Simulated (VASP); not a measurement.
# B2Ru (Pmmn) in VASP: single point with PBEsol

Aim: the single point of B2Ru with PBEsol.

All numbers are computed with VASP 6.6.1; they aren't measurements. Logs are shortened: lines on timing, memory, paths and dates and some standing lists are left out, and cuts for length are marked.

### Step 1. The cell of the first run

Symmetry: Pmmn, No. 59, orthorhombic system. The conventional cell has a = 2.865 Å, b = 4.645 Å, c = 4.045 Å, α = 90.00°, β = 90.00°, γ = 90.00°. B (site symmetry m) has 3 B at 1.77 to 1.90 Å and 4 Ru at 2.16 to 2.25 Å within 2.4 Å. Ru (site symmetry mm2) has 8 B at 2.16 to 2.25 Å and 6 Ru at 2.87 to 2.99 Å within 3.0 Å.

### Step 2. Single point, PBEsol

Input file INCAR:

```
PREC = Accurate ; ENCUT = 500
EDIFF = 1E-6 ; ISMEAR = 0
SIGMA = 0.1 ; LREAL = F
LASPH = T ; NELM = 120
ALGO = Normal ; ISIF = 2
LWAVE = F ; LCHARG = F
GGA = PS ; NBANDS = 29
GGA_COMPAT = F
```

Input file KPOINTS:

```
Automatic mesh
0
Gamma
  4 4 4
```

Input file POSCAR:

```
B2Ru
1.0
    2.8650000000      0.0000000000      0.0000000000
    0.0000000000      4.6450000000      0.0000000000
    0.0000000000      0.0000000000      4.0450000000
B Ru
4 2
Direct
    0.0000000000      0.8090000000      0.3610000000
    0.0000000000      0.1910000000      0.3610000000
    0.5000000000      0.3090000000      0.6390000000
    0.5000000000      0.6910000000      0.6390000000
    0.0000000000      0.0000000000      0.8492000000
    0.5000000000      0.5000000000      0.1508000000
```

Potentials or basis: VASP PAW PBE potentials, release 64 (B, Ru_pv).

Run with:

```bash
> cat potpaw_PBE.64/B/POTCAR potpaw_PBE.64/Ru_pv/POTCAR > POTCAR
> mpirun -np 1 vasp_std > vasp.out
```

OUTCAR:

```text
PREC = Accurate
   ENCUT = 500
   EDIFF = 1E-6
   ISMEAR = 0
   LREAL = F
   LASPH = T
   NELM = 120
   ISIF = 2
   GGA = PS

 ion  position               nearest neighbor table
   1  0.000  0.809  0.361-   2 1.77   4 1.90   4 1.90   5 2.16   6 2.20   6 2.20   5 2.25
   2  0.000  0.191  0.361-   1 1.77   3 1.90   3 1.90   5 2.16   6 2.20   6 2.20   5 2.25
   3  0.500  0.309  0.639-   4 1.77   2 1.90   2 1.90   6 2.16   5 2.20   5 2.20   6 2.25
   4  0.500  0.691  0.639-   3 1.77   1 1.90   1 1.90   6 2.16   5 2.20   5 2.20   6 2.25
   5  0.000  0.000  0.849-   1 2.16   2 2.16   3 2.20   4 2.20   3 2.20   4 2.20   1 2.25   2 2.25
                             6 2.99   6 2.99   6 2.99   6 2.99
   6  0.500  0.500  0.151-   3 2.16   4 2.16   1 2.20   2 2.20   1 2.20   2 2.20   3 2.25   4 2.25
                             5 2.99   5 2.99   5 2.99   5 2.99

  LATTYP: Found a simple orthorhombic cell.
 ALAT       =     2.8650000000
 B/A-ratio  =     1.4118673647
 C/A-ratio  =     1.6212914485

  Lattice vectors:

 A1 = (  -2.8650000000,   0.0000000000,   0.0000000000)
 A2 = (   0.0000000000,   0.0000000000,   4.0450000000)
 A3 = (   0.0000000000,   4.6450000000,   0.0000000000)

Analysis of symmetry for initial positions (statically):
=====================================================================
 Subroutine PRICEL returns:
 Original cell was already a primitive cell.

 Routine SETGRP: Setting up the symmetry group for a
 simple orthorhombic supercell.

 Subroutine GETGRP returns: Found  8 space group operations
 (whereof  4 operations were pure point group operations)
 out of a pool of  8 trial point group operations.

The static configuration has the point symmetry C_2v.
 The point group associated with its full space group is D_2h.

Analysis of symmetry for dynamics (positions and initial velocities):
=====================================================================
 Subroutine PRICEL returns:
 Original cell was already a primitive cell.

 Routine SETGRP: Setting up the symmetry group for a
 simple orthorhombic supercell.

 Subroutine GETGRP returns: Found  8 space group operations
 (whereof  4 operations were pure point group operations)
 out of a pool of  8 trial point group operations.

The dynamic configuration has the point symmetry C_2v.
 The point group associated with its full space group is D_2h.

 Subroutine INISYM returns: Found  8 space group operations
 (whereof  4 operations are pure point group operations),
 and found     1 'primitive' translations

----------------------------------------------------------------------------------------

                                     Primitive cell

  volume of cell :      53.8306

  direct lattice vectors                    reciprocal lattice vectors
     2.865000000  0.000000000  0.000000000     0.349040140  0.000000000  0.000000000
     0.000000000  4.645000000  0.000000000     0.000000000  0.215285253  0.000000000
     0.000000000  0.000000000  4.045000000     0.000000000  0.000000000  0.247218789

  length of vectors
     2.865000000  4.645000000  4.045000000     0.349040140  0.215285253  0.247218789

  position of ions in fractional coordinates (direct lattice)
     0.000000000  0.809000000  0.361000000
     0.000000000  0.191000000  0.361000000
     0.500000000  0.309000000  0.639000000
     0.500000000  0.691000000  0.639000000
     0.000000000  0.000000000  0.849200000
     0.500000000  0.500000000  0.150800000

  ion indices of the primitive-cell ions
   primitive index   ion index
                 1           1
                 2           2
                 3           3
                 4           4
                 5           5
                 6           6

----------------------------------------------------------------------------------------

 KPOINTS: Automatic mesh

Automatic generation of k-mesh.
 Grid dimensions read from file:
 generate k-points for:    4    4    4

 Generating k-lattice:

  Cartesian coordinates                     Fractional coordinates (reciprocal lattice)
     0.087260035  0.000000000  0.000000000     0.250000000  0.000000000  0.000000000
     0.000000000  0.053821313  0.000000000     0.000000000  0.250000000  0.000000000
     0.000000000  0.000000000  0.061804697     0.000000000  0.000000000  0.250000000

  Length of vectors
     0.087260035  0.053821313  0.061804697

  Shift w.r.t. Gamma in fractional coordinates (k-lattice)
     0.000000000  0.000000000  0.000000000

 Subroutine IBZKPT returns following result:
 ===========================================

 Found     27 irreducible k-points:

 Following reciprocal coordinates:
            Coordinates               Weight
  0.000000  0.000000  0.000000      1.000000
  0.250000  0.000000  0.000000      2.000000
  0.500000  0.000000  0.000000      1.000000
  0.000000  0.250000  0.000000      2.000000
  0.250000  0.250000  0.000000      4.000000
  0.500000  0.250000  0.000000      2.000000
[... 16 lines left out ...]
  0.250000  0.250000  0.500000      4.000000
  0.500000  0.250000  0.500000      2.000000
 [... further k-points ...]
   k-points           NKPTS =     27   k-points in BZ     NKDIM =     27   number of bands    NBANDS=     29
   number of dos      NEDOS =    301   number of ions     NIONS =      6
   total plane-waves  NPLWV =  25920
   dimension x,y,z NGX =    24 NGY =   36 NGZ =   30
   dimension x,y,z NGXF=    48 NGYF=   72 NGZF=   60
   ions per type =               4   2
   NGX,Y,Z   is equivalent  to a cutoff of  13.93, 12.88, 12.33 a.u.
   NGXF,Y,Z  is equivalent  to a cutoff of  27.85, 25.77, 24.66 a.u.
 SYSTEM =  unknown system
   PREC   = accura    normal or accurate (medium, high low for compatibility)
   ISTART =      0    job   : 0-new  1-cont  2-samecut
   ICHARG =      2    charge: 1-file 2-atom 10-const
   ISPIN  =      1    spin polarized calculation?
   LNONCOLLINEAR =      F non collinear calculations
   LSORBIT =      F    spin-orbit coupling
   LASPH  =      T    aspherical Exc in radial PAW
   ENCUT  =  500.0 eV  36.75 Ry    6.06 a.u.   5.22  8.47  7.37*2*pi/ulx,y,z
   NELM   =    120;   NELMIN=  2; NELMDL= -5     # of ELM steps
   EDIFF  = 0.1E-05   stopping-criterion for ELM
   LREAL  =      F    real-space projection
   EDIFFG = 0.1E-04   stopping-criterion for IOM
   NSW    =      0    number of steps for IOM
   IBRION =     -1    ionic relax: 0-MD 1-quasi-New 2-CG
   NFREE  =      0    steps in history (QN), initial steepest desc. (CG)
   ISIF   =      2    stress and relaxation
   ISYM   =      2    0-nonsym 1-usesym 2-fastsym
   POTIM  = 0.5000    time-step for ionic-motion
   TEBEG  =    0.0;   TEEND  =   0.0 temperature during run
   PSTRESS=    0.0 pullay stress
   NELECT =      40.0000    total number of electrons
   NUPDOWN=      -1.0000    fix difference up-down
   EMIN   =  10.00;   EMAX   =-10.00  energy-range for DOS
   EFERMI =   0.00;   METHOD = LEGACY
   ISMEAR =     0;   SIGMA  =   0.10  broadening in eV -4-tet -1-fermi 0-gaus
   EFERMI_NEDOS =   21; number of points for ismear=-14 and -15
   IALGO  =     38    algorithm
   IMIX   =      4    mixing-type and parameters
     AMIX     =   0.40;   BMIX     =  1.00
     AMIX_MAG =   1.60;   BMIX_MAG =  1.00
  volume/ion in A,a.u.               =       8.97        60.54
  Fermi-wavevector in a.u.,A,eV,Ry     =   1.482809  2.802103 29.915435  2.198722
  Thomas-Fermi vector in A             =   2.596549
   LORBIT       =      0    0 simple, 1 ext, 2 COOP (PROOUT), +10 PAW based schemes
   GGA     = PS    functional components
   LHFCALC =     F    Hartree Fock is set to
   AEXX    =    0.0000 exact exchange contribution
   IVDW    =     0    specifies the selected vdW correction
   LEPSILON=     F    determine dielectric tensor
   LRPA    =     F    only Hartree local field effects (RPA)
 non-spin polarized calculation
 Gauss-broadening in eV      SIGMA  =   0.10
  energy-cutoff  :      500.00
  volume of cell :       53.83
 maximum number of plane-waves:      1390
 NGX is ok and might be reduce to    24
   NGX = 11   NGY = 17   NGZ = 15

 number of electron      40.0000008 magnetization

 Free energy of the ion-electron system (eV)
  ---------------------------------------------------
  ext. energy  EPLUGINS =         0.00000000
  ---------------------------------------------------
  free energy    TOTEN  =       -50.41539107 eV

  energy without entropy =      -50.40885514  energy(sigma->0) =      -50.41212310

 E-fermi :  10.4850     XC(G=0): -13.2506

 val. band max:       10.4664714499   @ k =   0.0000   0.0000   0.0000
 cond. band min:      10.5614241872   @ k =   0.2500   0.0000   0.2500
 fundamental gap:      0.0949527373
 Fermi energy:        10.4850108961

 k-point     1 :       0.0000    0.0000    0.0000
  band No.  band energies     occupation
      1     -33.3435      2.00000
      2     -33.3045      2.00000
      3     -33.1265      2.00000
      4     -32.8911      2.00000
      5     -32.8554      2.00000
      6     -32.7902      2.00000
[... 21 lines left out ...]
     28      18.0174      0.00000
     29      18.0459      0.00000

 k-point     2 :       0.2500    0.0000    0.0000
  band No.  band energies     occupation
      1     -33.3237      2.00000
      2     -33.2981      2.00000
      3     -33.0746      2.00000
      4     -32.9984      2.00000
      5     -32.9553      2.00000
      6     -32.9078      2.00000
[... 21 lines left out ...]
     28      17.7743      0.00000
     29      19.6233      0.00000

 k-point     3 :       0.5000    0.0000    0.0000
  band No.  band energies     occupation
      1     -33.3024      2.00000
      2     -33.3024      2.00000
      3     -33.1231      2.00000
      4     -33.1231      2.00000
      5     -32.9735      2.00000
      6     -32.9735      2.00000
[... 638 lines left out ...]
      5     -32.9675      2.00000
      6     -32.9073      2.00000
[... 21 lines left out ...]
     28      18.9804      0.00000
     29      20.1058      0.00000

 k-point    24 :       0.5000    0.2500    0.5000
  band No.  band energies     occupation
      1     -33.3055      2.00000
      2     -33.3055      2.00000
      3     -33.1435      2.00000
      4     -33.1435      2.00000
      5     -32.9562      2.00000
      6     -32.9562      2.00000
[... 21 lines left out ...]
     28      17.5323      0.00000
     29      20.5374      0.00000

 [... further k-points ...]

------------------------ aborting loop because EDIFF is reached ----------------------------------------

  FORCE on cell =-STRESS in cart. coord.  units (eV):
  Direction    XX          YY          ZZ          XY          YZ          ZX
  --------------------------------------------------------------------------------------
  -------------------------------------------------------------------------------------
  Total       -2.9392939     -0.3905939     -1.6031751      0.0000000      0.0000000      0.0000000
  in kB      -87.4832130    -11.6253796    -47.7158511      0.0000000      0.0000000      0.0000000
  external PRESSURE =     -48.9414813 kB  Pullay stress =       0.0000000 kB

 VOLUME and BASIS-vectors are now :
 -----------------------------------------------------------------------------
  energy-cutoff  :      500.00
  volume of cell :       53.83
      direct lattice vectors                 reciprocal lattice vectors
     2.865000000  0.000000000  0.000000000     0.349040140  0.000000000  0.000000000
     0.000000000  4.645000000  0.000000000     0.000000000  0.215285253  0.000000000
     0.000000000  0.000000000  4.045000000     0.000000000  0.000000000  0.247218789

 POSITION                                       TOTAL-FORCE (eV/Angst)
 -----------------------------------------------------------------------------------
      0.00000      3.75780      1.46024         0.000000     -0.436483      0.133709
      0.00000      0.88720      1.46024         0.000000      0.436483      0.133709
      1.43250      1.43530      2.58476        -0.000000     -0.436483     -0.133709
      1.43250      3.20970      2.58476        -0.000000      0.436483     -0.133709
      0.00000      0.00000      3.43501         0.000000      0.000000     -0.210897
      1.43250      2.32250      0.60999         0.000000      0.000000      0.210897
 -----------------------------------------------------------------------------------
    total drift:                                0.000000      0.000000      0.000000

  FREE ENERGIE OF THE ION-ELECTRON SYSTEM (eV)
  ---------------------------------------------------
  free  energy   TOTEN  =       -50.4153910660 eV

  energy  without entropy=      -50.4088551361  energy(sigma->0) =      -50.41212310
```

Wall time 36 s (1 thread of Intel Xeon (Emerald Rapids), shared host); peak memory 0.18 GiB.

What came out:

| Property | Result |
| --- | --- |
| Free energy | -50.4154 eV |
| Pressure | -4.9 GPa |
| Largest force | 0.457 eV/Å |
| Band gap on the k mesh | zero (bands 20 and 21 overlap by 1.27 eV) |

Forces on the atoms (eV/Å):
```
B    0.000 -0.436  0.134
B    0.000  0.436  0.134
B    0.000 -0.436 -0.134
B    0.000  0.436 -0.134
Ru   0.000  0.000 -0.211
Ru   0.000  0.000  0.211
```

Levels at points of the mesh, in eV from the Fermi level:
| k point | band 18 | band 19 | band 20 | band 21 | band 22 | band 23 |
| --- | --- | --- | --- | --- | --- | --- |
| (0.00, 0.00, 0.00) | -2.23 | -1.78 | -1.14 | -0.02 | 1.75 | 3.83 |
| (0.50, 0.00, 0.00) | -2.25 | 0.54 | 0.54 | 1.66 | 1.66 | 1.71 |
| (0.00, 0.50, 0.00) | -2.95 | -2.20 | -2.20 | 2.19 | 2.19 | 2.56 |
| (0.50, 0.50, 0.00) | -3.71 | -0.33 | -0.33 | 1.39 | 1.39 | 3.41 |
| (0.00, 0.00, 0.50) | -2.34 | -1.92 | -1.89 | -0.73 | 0.81 | 2.89 |
| (0.50, 0.00, 0.50) | -3.04 | -0.23 | -0.23 | -0.17 | -0.17 | 1.08 |
| (0.00, 0.50, 0.50) | -2.72 | -1.36 | -1.36 | 0.28 | 0.28 | 2.80 |
| (0.50, 0.50, 0.50) | -3.17 | -2.39 | -2.39 | 0.92 | 0.92 | 1.05 |

Caveat: the k points lie up to 0.55 Å⁻¹ apart, too coarse for converged energies and pressures of a metal; the PAW data sets were made with another functional, which shifts forces and pressure a little.

The gap in the log of VASP goes by the Fermi energy; the results here count the filled bands.